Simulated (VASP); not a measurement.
# NaScTl2F6 (Fm-3m) in VASP: notebook

The runs below take NaScTl2F6 through single point, with PBEsol.

Program: VASP 6.6.1. These are calculated values, not measurements. Logs are shortened: lines on timing, memory, paths and dates and some standing lists are left out, and cuts for length are marked.

### 1 The cell of the first run

The structure is cubic, space group Fm-3m (No. 225). The conventional cell has a = 8.751 Å, b = 8.751 Å, c = 8.751 Å, α = 90.00°, β = 90.00°, γ = 90.00°. Na (site symmetry m-3m) has 6 F at 2.34 Å within 3.1 Å. Sc (site symmetry m-3m) has 6 F at 2.04 Å within 2.7 Å. Within 4.1 Å of Tl (site symmetry -43m) lie 12 F at 3.10 Å and 4 Na at 3.79 Å and 4 Sc at 3.79 Å. Within 2.7 Å of F (site symmetry 4mm) lie 1 Sc at 2.04 Å and 1 Na at 2.34 Å.

### 2 Single point, PBEsol

The input, INCAR:

```
ALGO     = Normal         # electronic algorithm
EDIFF    = 1E-6           # SCF threshold, eV
ENCUT    = 1130           # plane-wave cutoff, eV
GGA      = PS             # functional
GGA_COMPAT= False        
ISIF     = 2              # what is computed and relaxed
ISMEAR   = 0              # smearing method
LASPH    = True           # aspherical terms in the spheres
LCHARG   = True           # write CHGCAR
LELF     = True           # ELF
LREAL    = False          # projectors in reciprocal space
LVHAR    = True         
LWAVE    = False          # write WAVECAR
NBANDS   = 55             # bands
NELM     = 120            # most SCF steps
PREC     = Accurate       # precision mode
SIGMA    = 0.01           # smearing width, eV
```

The input, KPOINTS:

```
k-points
0
Gamma
  4 4 4
```

The input, POSCAR:

```
NaScTl2F6
1.0
    0.0000000000      4.3757210000      4.3757210000
    4.3757210000      0.0000000000      4.3757210000
    4.3757210000      4.3757210000      0.0000000000
Na Sc Tl F
1 1 2 6
Direct
    0.5000000000      0.5000000000      0.5000000000
    0.0000000000      0.0000000000      0.0000000000
    0.2500000000      0.2500000000      0.2500000000
    0.7500000000      0.7500000000      0.7500000000
    0.7668590000      0.2331410000      0.2331410000
    0.2331410000      0.7668590000      0.7668590000
    0.2331410000      0.7668590000      0.2331410000
    0.7668590000      0.2331410000      0.7668590000
    0.2331410000      0.2331410000      0.7668590000
    0.7668590000      0.7668590000      0.2331410000
```

Potentials or basis: VASP PAW PBE potentials, release 64 (Na_sv, Sc_sv, Tl_d, F).

Run with:

```
$ cat potpaw_PBE.64/Na_sv/POTCAR potpaw_PBE.64/Sc_sv/POTCAR potpaw_PBE.64/Tl_d/POTCAR potpaw_PBE.64/F/POTCAR > POTCAR
$ mpirun -np 1 vasp_std > vasp.out
```

OUTCAR:

```text
EDIFF = 1E-6
   ENCUT = 1130
   GGA = PS
   ISIF = 2
   ISMEAR = 0
   LASPH = True
   LREAL = False
   NELM = 120
   PREC = Accurate

 ion  position               nearest neighbor table
   1  0.500  0.500  0.500-
   2  0.000  0.000  0.000-   5 2.04   6 2.04   7 2.04   8 2.04   9 2.04  10 2.04
   3  0.250  0.250  0.250-
   4  0.750  0.750  0.750-
   5  0.767  0.233  0.233-   2 2.04
   6  0.233  0.767  0.767-   2 2.04
   7  0.233  0.767  0.233-   2 2.04
   8  0.767  0.233  0.767-   2 2.04
   9  0.233  0.233  0.767-   2 2.04
  10  0.767  0.767  0.233-   2 2.04

  LATTYP: Found a face centered cubic cell.
 ALAT       =     8.7514420000

  Lattice vectors:

 A1 = (   0.0000000000,   4.3757210000,   4.3757210000)
 A2 = (   4.3757210000,   0.0000000000,   4.3757210000)
 A3 = (   4.3757210000,   4.3757210000,   0.0000000000)

Analysis of symmetry for initial positions (statically):
=====================================================================
 Subroutine PRICEL returns:
 Original cell was already a primitive cell.

 Routine SETGRP: Setting up the symmetry group for a
 face centered cubic supercell.

 Subroutine GETGRP returns: Found 48 space group operations
 (whereof 48 operations were pure point group operations)
 out of a pool of 48 trial point group operations.

The static configuration has the point symmetry O_h .

Analysis of symmetry for dynamics (positions and initial velocities):
=====================================================================
 Subroutine PRICEL returns:
 Original cell was already a primitive cell.

 Routine SETGRP: Setting up the symmetry group for a
 face centered cubic supercell.

 Subroutine GETGRP returns: Found 48 space group operations
 (whereof 48 operations were pure point group operations)
 out of a pool of 48 trial point group operations.

The dynamic configuration has the point symmetry O_h .

 Subroutine INISYM returns: Found 48 space group operations
 (whereof 48 operations are pure point group operations),
 and found     1 'primitive' translations

----------------------------------------------------------------------------------------

                                     Primitive cell

  volume of cell :     167.5633

  direct lattice vectors                    reciprocal lattice vectors
     0.000000000  4.375721000  4.375721000    -0.114266883  0.114266883  0.114266883
     4.375721000  0.000000000  4.375721000     0.114266883 -0.114266883  0.114266883
     4.375721000  4.375721000  0.000000000     0.114266883  0.114266883 -0.114266883

  length of vectors
     6.188203983  6.188203983  6.188203983     0.197916047  0.197916047  0.197916047

  position of ions in fractional coordinates (direct lattice)
     0.500000000  0.500000000  0.500000000
     0.000000000  0.000000000  0.000000000
     0.250000000  0.250000000  0.250000000
     0.750000000  0.750000000  0.750000000
     0.766859000  0.233141000  0.233141000
     0.233141000  0.766859000  0.766859000
     0.233141000  0.766859000  0.233141000
     0.766859000  0.233141000  0.766859000
     0.233141000  0.233141000  0.766859000
     0.766859000  0.766859000  0.233141000

  ion indices of the primitive-cell ions
   primitive index   ion index
                 1           1
                 2           2
                 3           3
                 4           4
                 5           5
                 6           6
                 7           7
                 8           8
                 9           9
                10          10

----------------------------------------------------------------------------------------

 KPOINTS: k-points

Automatic generation of k-mesh.
 Grid dimensions read from file:
 generate k-points for:    4    4    4

 Generating k-lattice:

  Cartesian coordinates                     Fractional coordinates (reciprocal lattice)
    -0.028566721  0.028566721  0.028566721     0.250000000  0.000000000  0.000000000
     0.028566721 -0.028566721  0.028566721     0.000000000  0.250000000  0.000000000
     0.028566721  0.028566721 -0.028566721     0.000000000  0.000000000  0.250000000

  Length of vectors
     0.049479012  0.049479012  0.049479012

  Shift w.r.t. Gamma in fractional coordinates (k-lattice)
     0.000000000  0.000000000  0.000000000

 Subroutine IBZKPT returns following result:
 ===========================================

 Found      8 irreducible k-points:

 Following reciprocal coordinates:
            Coordinates               Weight
  0.000000  0.000000  0.000000      1.000000
  0.250000  0.000000  0.000000      8.000000
  0.500000  0.000000  0.000000      4.000000
  0.250000  0.250000  0.000000      6.000000
  0.500000  0.250000  0.000000     24.000000
 -0.250000  0.250000  0.000000     12.000000
  0.500000  0.500000  0.000000      3.000000
 -0.250000  0.500000  0.250000      6.000000
   k-points           NKPTS =      8   k-points in BZ     NKDIM =      8   number of bands    NBANDS=     55
   number of dos      NEDOS =    301   number of ions     NIONS =     10
   total plane-waves  NPLWV = 343000
   dimension x,y,z NGX =    70 NGY =   70 NGZ =   70
   dimension x,y,z NGXF=   140 NGYF=  140 NGZF=  140
   ions per type =               1   1   2   6
   NGX,Y,Z   is equivalent  to a cutoff of  18.81, 18.81, 18.81 a.u.
   NGXF,Y,Z  is equivalent  to a cutoff of  37.61, 37.61, 37.61 a.u.
 SYSTEM =  unknown system
   PREC   = accura    normal or accurate (medium, high low for compatibility)
   ISTART =      0    job   : 0-new  1-cont  2-samecut
   ICHARG =      2    charge: 1-file 2-atom 10-const
   ISPIN  =      1    spin polarized calculation?
   LNONCOLLINEAR =      F non collinear calculations
   LSORBIT =      F    spin-orbit coupling
   LASPH  =      T    aspherical Exc in radial PAW
   ENCUT  = 1130.0 eV  83.05 Ry    9.11 a.u.  16.96 16.96 16.96*2*pi/ulx,y,z
   NELM   =    120;   NELMIN=  2; NELMDL= -5     # of ELM steps
   EDIFF  = 0.1E-05   stopping-criterion for ELM
   LREAL  =      F    real-space projection
   EDIFFG = 0.1E-04   stopping-criterion for IOM
   NSW    =      0    number of steps for IOM
   IBRION =     -1    ionic relax: 0-MD 1-quasi-New 2-CG
   NFREE  =      0    steps in history (QN), initial steepest desc. (CG)
   ISIF   =      2    stress and relaxation
   ISYM   =      2    0-nonsym 1-usesym 2-fastsym
   POTIM  = 0.5000    time-step for ionic-motion
   TEBEG  =    0.0;   TEEND  =   0.0 temperature during run
   PSTRESS=    0.0 pullay stress
   NELECT =      88.0000    total number of electrons
   NUPDOWN=      -1.0000    fix difference up-down
   EMIN   =  10.00;   EMAX   =-10.00  energy-range for DOS
   EFERMI =   0.00;   METHOD = LEGACY
   ISMEAR =     0;   SIGMA  =   0.01  broadening in eV -4-tet -1-fermi 0-gaus
   EFERMI_NEDOS =   21; number of points for ismear=-14 and -15
   IALGO  =     38    algorithm
   IMIX   =      4    mixing-type and parameters
     AMIX     =   0.40;   BMIX     =  1.00
     AMIX_MAG =   1.60;   BMIX_MAG =  1.00
  volume/ion in A,a.u.               =      16.76       113.08
  Fermi-wavevector in a.u.,A,eV,Ry     =   1.320817  2.495983 23.736159  1.744558
  Thomas-Fermi vector in A             =   2.450616
   LORBIT       =      0    0 simple, 1 ext, 2 COOP (PROOUT), +10 PAW based schemes
   GGA     = PS    functional components
   LHFCALC =     F    Hartree Fock is set to
   AEXX    =    0.0000 exact exchange contribution
   IVDW    =     0    specifies the selected vdW correction
   LEPSILON=     F    determine dielectric tensor
   LRPA    =     F    only Hartree local field effects (RPA)
 non-spin polarized calculation
 Gauss-broadening in eV      SIGMA  =   0.01
  energy-cutoff  :     1130.00
  volume of cell :      167.56
 maximum number of plane-waves:     14492
 NGX is ok and might be reduce to    70
   NGX = 33   NGY = 33   NGZ = 33

 number of electron      88.0000001 magnetization

 Free energy of the ion-electron system (eV)
  ---------------------------------------------------
  ext. energy  EPLUGINS =         0.00000000
  ---------------------------------------------------
  free energy    TOTEN  =       -53.46404931 eV

  energy without entropy =      -53.46404931  energy(sigma->0) =      -53.46404931

 E-fermi :  -0.0150     XC(G=0):  -9.4689

 val. band max:       -0.1829013876   @ k =   0.5000   0.5000   0.0000
 cond. band min:       4.2441543038   @ k =   0.5000   0.5000   0.0000
 fundamental gap:      4.4270556913
 Fermi energy:        -0.0149610348

 k-point     1 :       0.0000    0.0000    0.0000
  band No.  band energies     occupation
      1     -47.6140      2.00000
      2     -46.7113      2.00000
      3     -25.6727      2.00000
      4     -25.6727      2.00000
      5     -25.6727      2.00000
      6     -20.4825      2.00000
[... 47 lines left out ...]
     54       8.1037      0.00000
     55       8.1037      0.00000

 k-point     2 :       0.2500    0.0000    0.0000
  band No.  band energies     occupation
      1     -47.6140      2.00000
      2     -46.7113      2.00000
      3     -25.6734      2.00000
      4     -25.6725      2.00000
      5     -25.6725      2.00000
      6     -20.5048      2.00000
[... 47 lines left out ...]
     54       8.1934      0.00000
     55       8.1934      0.00000

 k-point     3 :       0.5000    0.0000    0.0000
  band No.  band energies     occupation
      1     -47.6140      2.00000
      2     -46.7113      2.00000
      3     -25.6740      2.00000
      4     -25.6722      2.00000
      5     -25.6722      2.00000
      6     -20.5226      2.00000
[... 224 lines left out ...]
 k-point     7 :       0.5000    0.5000    0.0000
  band No.  band energies     occupation
      1     -47.6140      2.00000
      2     -46.7113      2.00000
      3     -25.6734      2.00000
      4     -25.6730      2.00000
      5     -25.6730      2.00000
      6     -20.4078      2.00000
[... 47 lines left out ...]
     54       7.8271      0.00000
     55       8.1489      0.00000

 k-point     8 :      -0.2500    0.5000    0.2500
  band No.  band energies     occupation
      1     -47.6140      2.00000
      2     -46.7113      2.00000
      3     -25.6732      2.00000
      4     -25.6732      2.00000
      5     -25.6728      2.00000
      6     -20.4661      2.00000
[... 47 lines left out ...]
     54       7.9685      0.00000
     55       8.1056      0.00000

------------------------ aborting loop because EDIFF is reached ----------------------------------------

  FORCE on cell =-STRESS in cart. coord.  units (eV):
  Direction    XX          YY          ZZ          XY          YZ          ZX
  --------------------------------------------------------------------------------------
  -------------------------------------------------------------------------------------
  Total       -2.9855327     -2.9855327     -2.9855327      0.0000000      0.0000000      0.0000000
  in kB      -28.5465445    -28.5465445    -28.5465445      0.0000000      0.0000000      0.0000000
  external PRESSURE =     -28.5465445 kB  Pullay stress =       0.0000000 kB

 VOLUME and BASIS-vectors are now :
 -----------------------------------------------------------------------------
  energy-cutoff  :     1130.00
  volume of cell :      167.56
      direct lattice vectors                 reciprocal lattice vectors
     0.000000000  4.375721000  4.375721000    -0.114266883  0.114266883  0.114266883
     4.375721000  0.000000000  4.375721000     0.114266883 -0.114266883  0.114266883
     4.375721000  4.375721000  0.000000000     0.114266883  0.114266883 -0.114266883

 POSITION                                       TOTAL-FORCE (eV/Angst)
 -----------------------------------------------------------------------------------
      4.37572      4.37572      4.37572         0.000000     -0.000000     -0.000000
      0.00000      0.00000      0.00000         0.000000      0.000000     -0.000000
      2.18786      2.18786      2.18786         0.000000      0.000000     -0.000000
      6.56358      6.56358      6.56358         0.000000      0.000000     -0.000000
      2.04032      4.37572      4.37572        -0.147124      0.000000     -0.000000
      6.71112      4.37572      4.37572         0.147124      0.000000     -0.000000
      4.37572      2.04032      4.37572         0.000000     -0.147124     -0.000000
      4.37572      6.71112      4.37572         0.000000      0.147124     -0.000000
      4.37572      4.37572      2.04032         0.000000      0.000000     -0.147124
      4.37572      4.37572      6.71112         0.000000      0.000000      0.147124
 -----------------------------------------------------------------------------------
    total drift:                               -0.000000     -0.000000      0.000000

  FREE ENERGIE OF THE ION-ELECTRON SYSTEM (eV)
  ---------------------------------------------------
  free  energy   TOTEN  =       -53.4640493064 eV

  energy  without entropy=      -53.4640493064  energy(sigma->0) =      -53.46404931
```

Wall time 7.6 min (1 thread of Intel Xeon Platinum 8259CL at 2.50GHz (Skylake/Cascade Lake), shared host); peak memory 0.84 GiB.

What came out:

* Free energy: -53.4640 eV
* Pressure: -2.9 GPa
* Largest force: 0.147 eV/Å
* Band gap on the k mesh: 4.43 eV

Forces on the atoms (eV/Å):
```
Na   0.000  0.000  0.000
Sc   0.000  0.000  0.000
Tl   0.000  0.000  0.000
Tl   0.000  0.000  0.000
F   -0.147  0.000  0.000
F    0.147  0.000  0.000
F    0.000 -0.147  0.000
F    0.000  0.147  0.000
F    0.000  0.000 -0.147
F    0.000  0.000  0.147
```

Caveat: the PAW data sets were made with another functional, which shifts forces and pressure a little; spin-orbit coupling is left out, which moves the levels of the heavy elements.

(Part 1 of 2 ends here.)
